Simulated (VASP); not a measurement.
# Na20In4TeO15 (a cell with a defect) in VASP: electric field gradients with PBEsol

Aim: the electric field gradients of Na20In4TeO15 (a cell with a defect) with PBEsol.

All numbers are computed with VASP 6.6.1; they aren't measurements. Logs are shortened: lines on timing, memory, paths and dates and some standing lists are left out, and cuts for length are marked.

## Step 1: The cell of the first run

The cell holds a defect, 40 atoms: a = 9.362 Å, b = 9.172 Å, c = 10.585 Å, α = 56.03°, β = 54.33°, γ = 69.65°.

## Step 2: Electric field gradients, PBEsol, collinear spin

File INCAR:

```
PREC = Accurate
ENCUT = 520
EDIFF = 1E-8
ISMEAR = 0
SIGMA = 0.01
LREAL = Auto
LASPH = T
NELM = 150
ALGO = Normal
ISIF = 2
LWAVE = F
LCHARG = F
ISPIN = 2
MAGMOM = 0 0 0 0 0 0 0 0 0 0 0 0 0 0 0 0 0 0 0 0 0.01 0.01 0 0 0.02 0.03 0.04 0.02 0.02 0.24 0.06 0 0 0 0.02 0 0.03 0.01 0.01 0.2
LORBIT = 11
NUPDOWN = 1.0
GGA = PS
LEFG = T
NELECT = 287.0
NBANDS = 174
```

File KPOINTS:

```
Automatic mesh
0
Gamma
  1 1 1
  0.25 0.25 0.25
```

File POSCAR:

```
Na20In4TeO15
1.0
    0.0000000000      7.6018621934      5.4651510980
    7.3654373237      0.0000000000      5.4651510980
    7.3654373237      7.6018621934      0.0000000000
Na In O Te
20 4 15 1
Direct
    0.1200383192      0.1650717002      0.5831734451
    0.5779111459      0.6535038470      0.0799146210
    0.1518673491      0.5969373770      0.6557954373
    0.6410355659      0.0806951321      0.1426087302
    0.1554190826      0.6539638837      0.3571389126
    0.6426709300      0.1672532569      0.8441366076
    0.3516808798      0.8516704881      0.6481199876
    0.7902096429      0.2227541175      0.2103058641
    0.3401538543      0.9125280378      0.3438005886
    0.8328665524      0.4228118255      0.8638684698
    0.4153310235      0.8676015058      0.8802448333
    0.9201722878      0.3135744043      0.4199467931
    0.3955622976      0.3551966989      0.4104578096
    0.8958656251      0.9036748818      0.8724308417
    0.3447991013      0.4037085023      0.8484872977
    0.8574987947      0.8640511787      0.3591556184
    0.1257474748      0.6704478133      0.1052484173
    0.5894503833      0.1610577235      0.6049675865
    0.1367652823      0.1184273037      0.1672106831
    0.6556055050      0.5964105965      0.6601832805
    0.1044343951      0.1175884488      0.8956298998
    0.6142404303      0.6047075540      0.3856711674
    0.3798349753      0.3870950479      0.1151740162
    0.8848493172      0.8817262284      0.6209631489
    0.1274965852      0.9084915550      0.1099382948
    0.6257945819      0.3963437193      0.6046912902
    0.3945780223      0.6266322411      0.3748377591
    0.8901119980      0.1469236073      0.8720365851
    0.3245983207      0.1019950087      0.6755293937
    0.0741690080      0.3391510769      0.9271448151
    0.6043103495      0.8265095978      0.3959315230
    0.4010524585      0.1738309630      0.0878582556
    0.9118578714      0.6630861428      0.5990991802
    0.1704679371      0.4192970607      0.3313469563
    0.6675043698      0.9216130524      0.8292818854
    0.3920525046      0.6170162875      0.8887742392
    0.8610386388      0.0901528675      0.4090196249
    0.1119441439      0.9001834293      0.6059371034
    0.5915530041      0.3588650752      0.1395365147
    0.9142959025      0.5402303401      0.0827617456
```

Potentials or basis: VASP PAW PBE potentials, release 64 (Na_pv, In_d, O, Te).

The run is started by

```console
> cat potpaw_PBE.64/Na_pv/POTCAR potpaw_PBE.64/In_d/POTCAR potpaw_PBE.64/O/POTCAR potpaw_PBE.64/Te/POTCAR > POTCAR
> mpirun -np 1 vasp_std > vasp.out
```

OUTCAR:

```text
PREC = Accurate
   ENCUT = 520
   EDIFF = 1E-8
   ISMEAR = 0
   LREAL = Auto
   LASPH = T
   NELM = 150
   ISIF = 2
   ISPIN = 2
   LORBIT = 11
   NUPDOWN = 1.0
   GGA = PS
   NELECT = 287.0

 ion  position               nearest neighbor table
   1  0.120  0.165  0.583-  34 2.26  38 2.33  13 2.67  14 2.71  12 2.78  21 3.00
   2  0.578  0.654  0.080-  35 2.31  39 2.38  11 2.77  40 2.97  22 3.22  23 3.30
   3  0.152  0.597  0.656-  30 2.35  24 2.94
   4  0.641  0.081  0.143-  31 2.29  28 2.29   9 2.68   8 2.76   6 2.79  23 3.02
   5  0.155  0.654  0.357-  33 2.25  34 2.26  27 2.27  17 2.76  16 2.78
   6  0.643  0.167  0.844-  32 2.25  35 2.27  26 2.27  14 2.75   4 2.79
   7  0.352  0.852  0.648-
   8  0.790  0.223  0.210-  39 2.13  37 2.13  16 2.76   4 2.76  40 2.79  21 3.30
   9  0.340  0.913  0.344-  38 2.28  32 2.30  27 2.36   4 2.68  22 3.10
  10  0.833  0.423  0.864-  33 2.25  39 2.30  28 2.36  21 3.07
  11  0.415  0.868  0.880-  35 2.27  36 2.33  18 2.67  17 2.71   2 2.77  21 3.00
  12  0.920  0.314  0.420-  34 2.30  37 2.38   1 2.78  40 2.99  22 3.21  24 3.32
  13  0.396  0.355  0.410-  27 2.30  29 2.31  39 2.32   1 2.67  23 3.06  22 3.39
  14  0.896  0.904  0.872-  28 2.21  38 2.33  35 2.37   1 2.71   6 2.75  40 2.80  24 2.84  21 3.39

  15  0.345  0.404  0.848-  30 2.34  23 2.94
  16  0.857  0.864  0.359-  31 2.29  25 2.29  20 2.69   8 2.76   5 2.78  24 3.02
  17  0.126  0.670  0.105-  25 2.22  36 2.33  34 2.35  11 2.71   5 2.76  40 2.81  23 2.85  21 3.40

  18  0.589  0.161  0.605-  26 2.30  29 2.31  37 2.32  11 2.67  24 3.06  22 3.39
  19  0.137  0.118  0.167-  32 2.25  37 2.30  25 2.36  21 3.07
  20  0.656  0.596  0.660-  36 2.28  33 2.31  26 2.35  16 2.69  22 3.11
  21  0.104  0.118  0.896-  29 2.06  25 2.07  28 2.07  30 2.14  11 3.00   1 3.00  19 3.07  10 3.07
                             8 3.30  14 3.39  17 3.40
  22  0.614  0.605  0.386-  26 2.06  27 2.06  31 2.06  40 3.00   9 3.10  20 3.11  12 3.21   2 3.22
                            13 3.39  18 3.39
  23  0.380  0.387  0.115-  39 2.06  32 2.06  34 2.07  36 2.10  17 2.85  15 2.94   4 3.02  13 3.06
                             2 3.30
  24  0.885  0.882  0.621-  37 2.06  33 2.06  35 2.07  38 2.10  14 2.84   3 2.94  16 3.02  18 3.06
                            12 3.32
  25  0.127  0.908  0.110-  21 2.07  17 2.22  16 2.29  19 2.36
  26  0.626  0.396  0.605-  22 2.06   6 2.27  18 2.30  20 2.35
  27  0.395  0.627  0.375-  22 2.06   5 2.27  13 2.30   9 2.36
  28  0.890  0.147  0.872-  21 2.07  14 2.21   4 2.29  10 2.36
  29  0.325  0.102  0.676-  21 2.06  18 2.31  13 2.31
  30  0.074  0.339  0.927-  21 2.14  15 2.34   3 2.35  40 2.64
  31  0.604  0.827  0.396-  22 2.06  16 2.29   4 2.29
  32  0.401  0.174  0.088-  23 2.06   6 2.25  19 2.25   9 2.30
  33  0.912  0.663  0.599-  24 2.06   5 2.25  10 2.25  20 2.31
  34  0.170  0.419  0.331-  23 2.07   1 2.26   5 2.26  12 2.30  17 2.35
  35  0.668  0.922  0.829-  24 2.07  11 2.27   6 2.27   2 2.31  14 2.37
  36  0.392  0.617  0.889-  23 2.10  20 2.28  11 2.33  17 2.33
  37  0.861  0.090  0.409-  24 2.06   8 2.13  19 2.30  18 2.32  12 2.38
  38  0.112  0.900  0.606-  24 2.10   9 2.28   1 2.33  14 2.33
  39  0.592  0.359  0.140-  23 2.06   8 2.13  10 2.30  13 2.32   2 2.38
  40  0.914  0.540  0.083-  30 2.64   8 2.79  14 2.80  17 2.81   2 2.97  12 2.99  22 3.00

  LATTYP: Found a face centered orthorhombic cell.
 ALAT       =    10.9303021960
 B/A-ratio  =     1.3477097324
 C/A-ratio  =     1.3909701776

  Lattice vectors:

 A1 = (   7.3654373237,   7.6018621934,   0.0000000000)
 A2 = (   0.0000000000,   7.6018621934,   5.4651510980)
 A3 = (   7.3654373237,   0.0000000000,   5.4651510980)

Analysis of symmetry for initial positions (statically):
=====================================================================
 Subroutine PRICEL returns:
 Original cell was already a primitive cell.

 Routine SETGRP: Setting up the symmetry group for a
 face centered orthorhombic supercell.

 Subroutine GETGRP returns: Found  1 space group operations
 (whereof  1 operations were pure point group operations)
 out of a pool of  8 trial point group operations.

The static configuration has the point symmetry C_1 .

Analysis of symmetry for dynamics (positions and initial velocities):
=====================================================================
 Subroutine PRICEL returns:
 Original cell was already a primitive cell.

 Routine SETGRP: Setting up the symmetry group for a
 face centered orthorhombic supercell.

[... 225 lines left out ...]
 cond. band min:       1.9358205534   @ k =   0.0000  -0.2500   0.0000
 fundamental gap:      0.3314439453
 Fermi energy:         1.6448711273

 spin component 1

 k-point     1 :       0.2500    0.2500    0.2500
  band No.  band energies     occupation
      1     -20.4811      1.00000
      2     -20.4437      1.00000
      3     -20.3759      1.00000
      4     -20.3703      1.00000
      5     -20.3646      1.00000
      6     -20.3623      1.00000
[... 621 lines left out ...]
    154       6.7864      0.00000
    155       6.8496      0.00000
 Fermi energy:         1.7295959567

 spin component 2

 k-point     1 :       0.2500    0.2500    0.2500
  band No.  band energies     occupation
      1     -20.4769      1.00000
      2     -20.4437      1.00000
      3     -20.3753      1.00000
      4     -20.3702      1.00000
      5     -20.3642      1.00000
      6     -20.3619      1.00000
[... 621 lines left out ...]
    154       6.8229      0.00000
    155       6.8965      0.00000
 [bands above 155 left out]

------------------------ aborting loop because EDIFF is reached ----------------------------------------

  FORCE on cell =-STRESS in cart. coord.  units (eV):
  Direction    XX          YY          ZZ          XY          YZ          ZX
  --------------------------------------------------------------------------------------
  -------------------------------------------------------------------------------------
  Total       -3.9607973      8.1300032      5.0751231     -0.0663373     -0.0160318      2.3844577
  in kB      -10.3691342     21.2838701     13.2863736     -0.1736671     -0.0419702      6.2423700
  external PRESSURE =       8.0670365 kB  Pullay stress =       0.0000000 kB

 VOLUME and BASIS-vectors are now :
 -----------------------------------------------------------------------------
  energy-cutoff  :      520.00
  volume of cell :      612.00
      direct lattice vectors                 reciprocal lattice vectors
     0.000000000  7.601862193  5.465151098    -0.067884632  0.065773358  0.091488779
     7.365437324  0.000000000  5.465151098     0.067884632 -0.065773358  0.091488779
     7.365437324  7.601862193  0.000000000     0.067884632  0.065773358 -0.091488779

 POSITION                                       TOTAL-FORCE (eV/Angst)
 -----------------------------------------------------------------------------------
      5.51115      5.34572      1.55817        -0.000406      0.007122     -0.007123
      5.40195      5.00070      6.72987         0.021034     -0.000341      0.011964
      9.22693      6.13974      4.09233        -0.005546      0.006526      0.005208
      1.64473      5.95716      3.94437        -0.006570      0.004424     -0.008948
      7.44721      3.89640      4.42340         0.007055      0.010541      0.009581
      7.44933     11.30251      4.42636        -0.012103      0.008810      0.007249
[... 32 lines left out ...]
      3.67095      5.55764      5.19418         0.008151      0.004786      0.009895
      4.58861      7.57949      7.94921        -0.004147      0.045385      0.020574
 -----------------------------------------------------------------------------------
    total drift:                               -0.011083     -0.022251     -0.000453

  FREE ENERGIE OF THE ION-ELECTRON SYSTEM (eV)
  ---------------------------------------------------
  free  energy   TOTEN  =      -176.1881254776 eV

  energy  without entropy=     -176.1881254776  energy(sigma->0) =     -176.18812548

 Electric field gradients (V/A^2)
---------------------------------------------------------------------
 ion       V_xx      V_yy      V_zz      V_xy      V_xz      V_yz
---------------------------------------------------------------------
   1      -0.412     0.449    -0.037    -4.406    -5.889    13.326
   2      -1.734    10.857    -9.123     0.914    -4.026    15.424
   3      -0.625     4.585    -3.960     2.043     2.903    10.302
   4       3.762    -0.539    -3.223     7.764     6.716    13.372
   5      -9.039     6.580     2.460     0.801     1.107    -3.935
   6      -8.887     6.694     2.193    -1.088     1.342     4.135
[... 32 lines left out ...]
  39     -32.297    37.145    -4.848     0.329     5.841    30.468
  40     682.809  -473.044  -209.765   -14.147    64.789   -14.690
---------------------------------------------------------------------

 Electric field gradients after diagonalization (V/A^2)
 (convention: |V_zz| > |V_xx| > |V_yy|)
----------------------------------------------------------------------
 ion       V_xx      V_yy      V_zz     asymmetry (V_yy - V_xx)/ V_zz
----------------------------------------------------------------------
   1     -13.237    -3.404    16.641       0.591
   2     -18.456    -0.849    19.304       0.912
   3     -11.006    -1.312    12.317       0.787
   4     -15.324    -3.315    18.639       0.644
   5       8.961     0.277    -9.239       0.940
   6       9.155     0.062    -9.217       0.987
[... 32 lines left out ...]
  39     -34.276   -18.980    53.256       0.287
  40    -473.958  -213.728   687.686       0.378
----------------------------------------------------------------------

           NMR quadrupolar parameters

 Cq : quadrupolar parameter    Cq=e*Q*V_zz/h
 eta: asymmetry parameters     (V_yy - V_xx)/ V_zz
 Q  : nuclear electric quadrupole moment in mb (millibarn)
----------------------------------------------------------------------
 ion       Cq(MHz)       eta       Q (mb)
----------------------------------------------------------------------
   1       0.040       0.591       1.000
   2       0.047       0.912       1.000
   3       0.030       0.787       1.000
   4       0.045       0.644       1.000
   5      -0.022       0.940       1.000
   6      -0.022       0.987       1.000
[... 32 lines left out ...]
  39       0.129       0.287       1.000
  40       1.663       0.378       1.000
----------------------------------------------------------------------

 total charge

# of ion       s       p       d       tot
------------------------------------------
    1        0.075   6.005   0.000   6.080
    2        0.069   5.999   0.000   6.068
    3        0.067   5.997   0.000   6.064
    4        0.077   6.006   0.000   6.083
    5        0.073   6.007   0.000   6.080
    6        0.073   6.007   0.000   6.080
[... 32 lines left out ...]
   39        1.551   3.411   0.000   4.962
   40        1.378   2.026   0.019   3.423
--------------------------------------------------
tot         29.099 176.063  40.176 245.339

 magnetization (x)

# of ion       s       p       d       tot
------------------------------------------
    1       -0.000  -0.000   0.000  -0.000
    2       -0.000  -0.000   0.000  -0.001
    3       -0.000   0.000   0.000  -0.000
    4       -0.000  -0.000   0.000  -0.000
    5       -0.000   0.000   0.000   0.000
    6       -0.000   0.000   0.000   0.000
[... 32 lines left out ...]
   39        0.001   0.022   0.000   0.022
   40        0.017   0.197   0.003   0.217
--------------------------------------------------
tot          0.032   0.645   0.019   0.696
```

Wall time 40 min (1 thread of Intel Xeon Platinum 8375C at 2.90GHz (Ice Lake), shared host); peak memory 1.4 GiB.

Results:

```yaml
Free_energy: -176.1881 eV
Largest_force: 0.073 eV/Å
Net_moment: 1.00 μB per cell
Site_moments: Na -0.00, +0.00 (each value once); In +0.01, +0.02, +0.00 (each value once); O +0.02, +0.20, +0.05, +0.00, +0.01 (each value once); Te +0.22 μB
Largest_electric_field_gradient_by_atom: Na +16.6, +19.3, +12.3, +18.6, -9.2, +6.7, -39.1, +23.3, +18.2, +16.2, +19.7, +18.9, -18.1, +12.2, -17.3, +18.5, +18.0, +23.1 (each value once); In +99.5, +134.8, +53.4, +50.6; O +71.9, +67.3, +72.0, +71.8, +118.9, +71.5, +66.9, +66.8, +66.1, +65.9, +53.0, +65.6, +53.3 (each value once); Te +687.7 V/Å²
Valence_electrons_inside_the_program's_atomic_spheres: Na 6.08, 6.07, 6.06, 6.05, 6.11, 6.10 (each value once); In 11.54, 11.51, 11.59 (each value once); O 4.94, 4.90, 4.92, 4.95, 4.93, 4.96 (each value once); Te 3.42
```

Forces on the atoms (eV/Å):
```
Na   0.000  0.007 -0.007
Na   0.021  0.000  0.012
Na  -0.006  0.007  0.005
Na  -0.007  0.004 -0.009
Na   0.007  0.011  0.010
Na  -0.012  0.009  0.007
Na  -0.005 -0.003  0.000
Na  -0.019  0.013 -0.002
Na  -0.016  0.009 -0.003
Na  -0.009  0.006  0.009
Na  -0.005  0.003  0.010
Na  -0.004 -0.002 -0.010
Na   0.017  0.007 -0.001
Na   0.005 -0.002 -0.022
Na   0.003 -0.015  0.001
Na   0.009  0.000 -0.008
Na  -0.004 -0.019 -0.013
Na   0.005  0.003 -0.004
Na   0.008 -0.006  0.002
Na  -0.010 -0.004  0.005
In   0.047 -0.020  0.045
In  -0.062 -0.026  0.030
In  -0.009 -0.046 -0.034
In   0.001 -0.013 -0.003
O   -0.002  0.033 -0.020
O    0.017  0.040 -0.026
O    0.009 -0.027 -0.021
O    0.010 -0.023 -0.001
O   -0.036 -0.013  0.003
O   -0.012 -0.023 -0.025
O    0.041 -0.004  0.030
O   -0.007  0.019 -0.001
O   -0.027  0.001 -0.025
O    0.027  0.019 -0.002
O    0.025  0.017 -0.010
O   -0.001 -0.012  0.038
O   -0.009 -0.038  0.021
O    0.006  0.042 -0.010
O    0.008  0.005  0.010
Te  -0.004  0.045  0.021
```

Electric field gradients, principal values (V/Å²):
| atom | least | middle | greatest (by size) |
| --- | --- | --- | --- |
| 1 Na | -3.404 | -13.237 | 16.641 |
| 2 Na | -0.849 | -18.456 | 19.304 |
| 3 Na | -1.312 | -11.006 | 12.317 |
| 4 Na | -3.315 | -15.324 | 18.639 |
| 5 Na | 0.277 | 8.961 | -9.239 |
| 6 Na | 0.062 | 9.155 | -9.217 |
| 7 Na | -2.825 | -3.828 | 6.653 |
| 8 Na | 10.072 | 29.029 | -39.101 |
| 9 Na | -9.265 | -14.042 | 23.307 |
| 10 Na | -0.230 | -17.980 | 18.210 |
| 11 Na | -3.436 | -12.787 | 16.223 |
| 12 Na | -0.981 | -18.737 | 19.718 |
| 13 Na | -6.623 | -12.257 | 18.880 |
| 14 Na | 7.149 | 10.992 | -18.141 |
| 15 Na | -1.216 | -11.013 | 12.229 |
| 16 Na | -3.529 | -15.372 | 18.901 |
| 17 Na | 6.900 | 10.436 | -17.336 |
| 18 Na | -6.320 | -12.198 | 18.517 |
| 19 Na | -0.193 | -17.779 | 17.972 |
| 20 Na | -9.163 | -13.895 | 23.058 |
| 21 In | -35.290 | -64.162 | 99.452 |
| 22 In | -42.222 | -92.580 | 134.802 |
| 23 In | -5.500 | -47.881 | 53.381 |
| 24 In | -2.050 | -48.513 | 50.563 |
| 25 O | -31.813 | -40.050 | 71.864 |
| 26 O | -23.510 | -43.788 | 67.298 |
| 27 O | -23.459 | -43.800 | 67.259 |
| 28 O | -31.795 | -40.192 | 71.986 |
| 29 O | -28.959 | -42.861 | 71.819 |
| 30 O | -42.140 | -76.714 | 118.854 |
| 31 O | -29.466 | -42.024 | 71.489 |
| 32 O | -30.673 | -36.260 | 66.932 |
| 33 O | -30.538 | -36.297 | 66.835 |
| 34 O | -30.001 | -36.132 | 66.133 |
| 35 O | -29.944 | -36.167 | 66.112 |
| 36 O | -24.351 | -41.522 | 65.873 |
| 37 O | -18.722 | -34.271 | 52.993 |
| 38 O | -24.195 | -41.443 | 65.638 |
| 39 O | -18.980 | -34.276 | 53.256 |
| 40 Te | -213.728 | -473.958 | 687.686 |

Caveat: the k points lie up to 0.41 Å⁻¹ apart; the cell carries a net charge on a neutralising background, which shifts energy and pressure; the cell is charged against a uniform background, so pressure and absolute levels hang on convention; without QUAD_EFG the Cq values of the log hold for a quadrupole moment of 1 mb, not for the nuclei; the PAW data sets were made with another functional, which shifts forces and pressure a little; spin-orbit coupling is left out, which moves the levels of the heavy elements; the total moment is fixed, so each spin has its own Fermi level and the state may be an excited one.
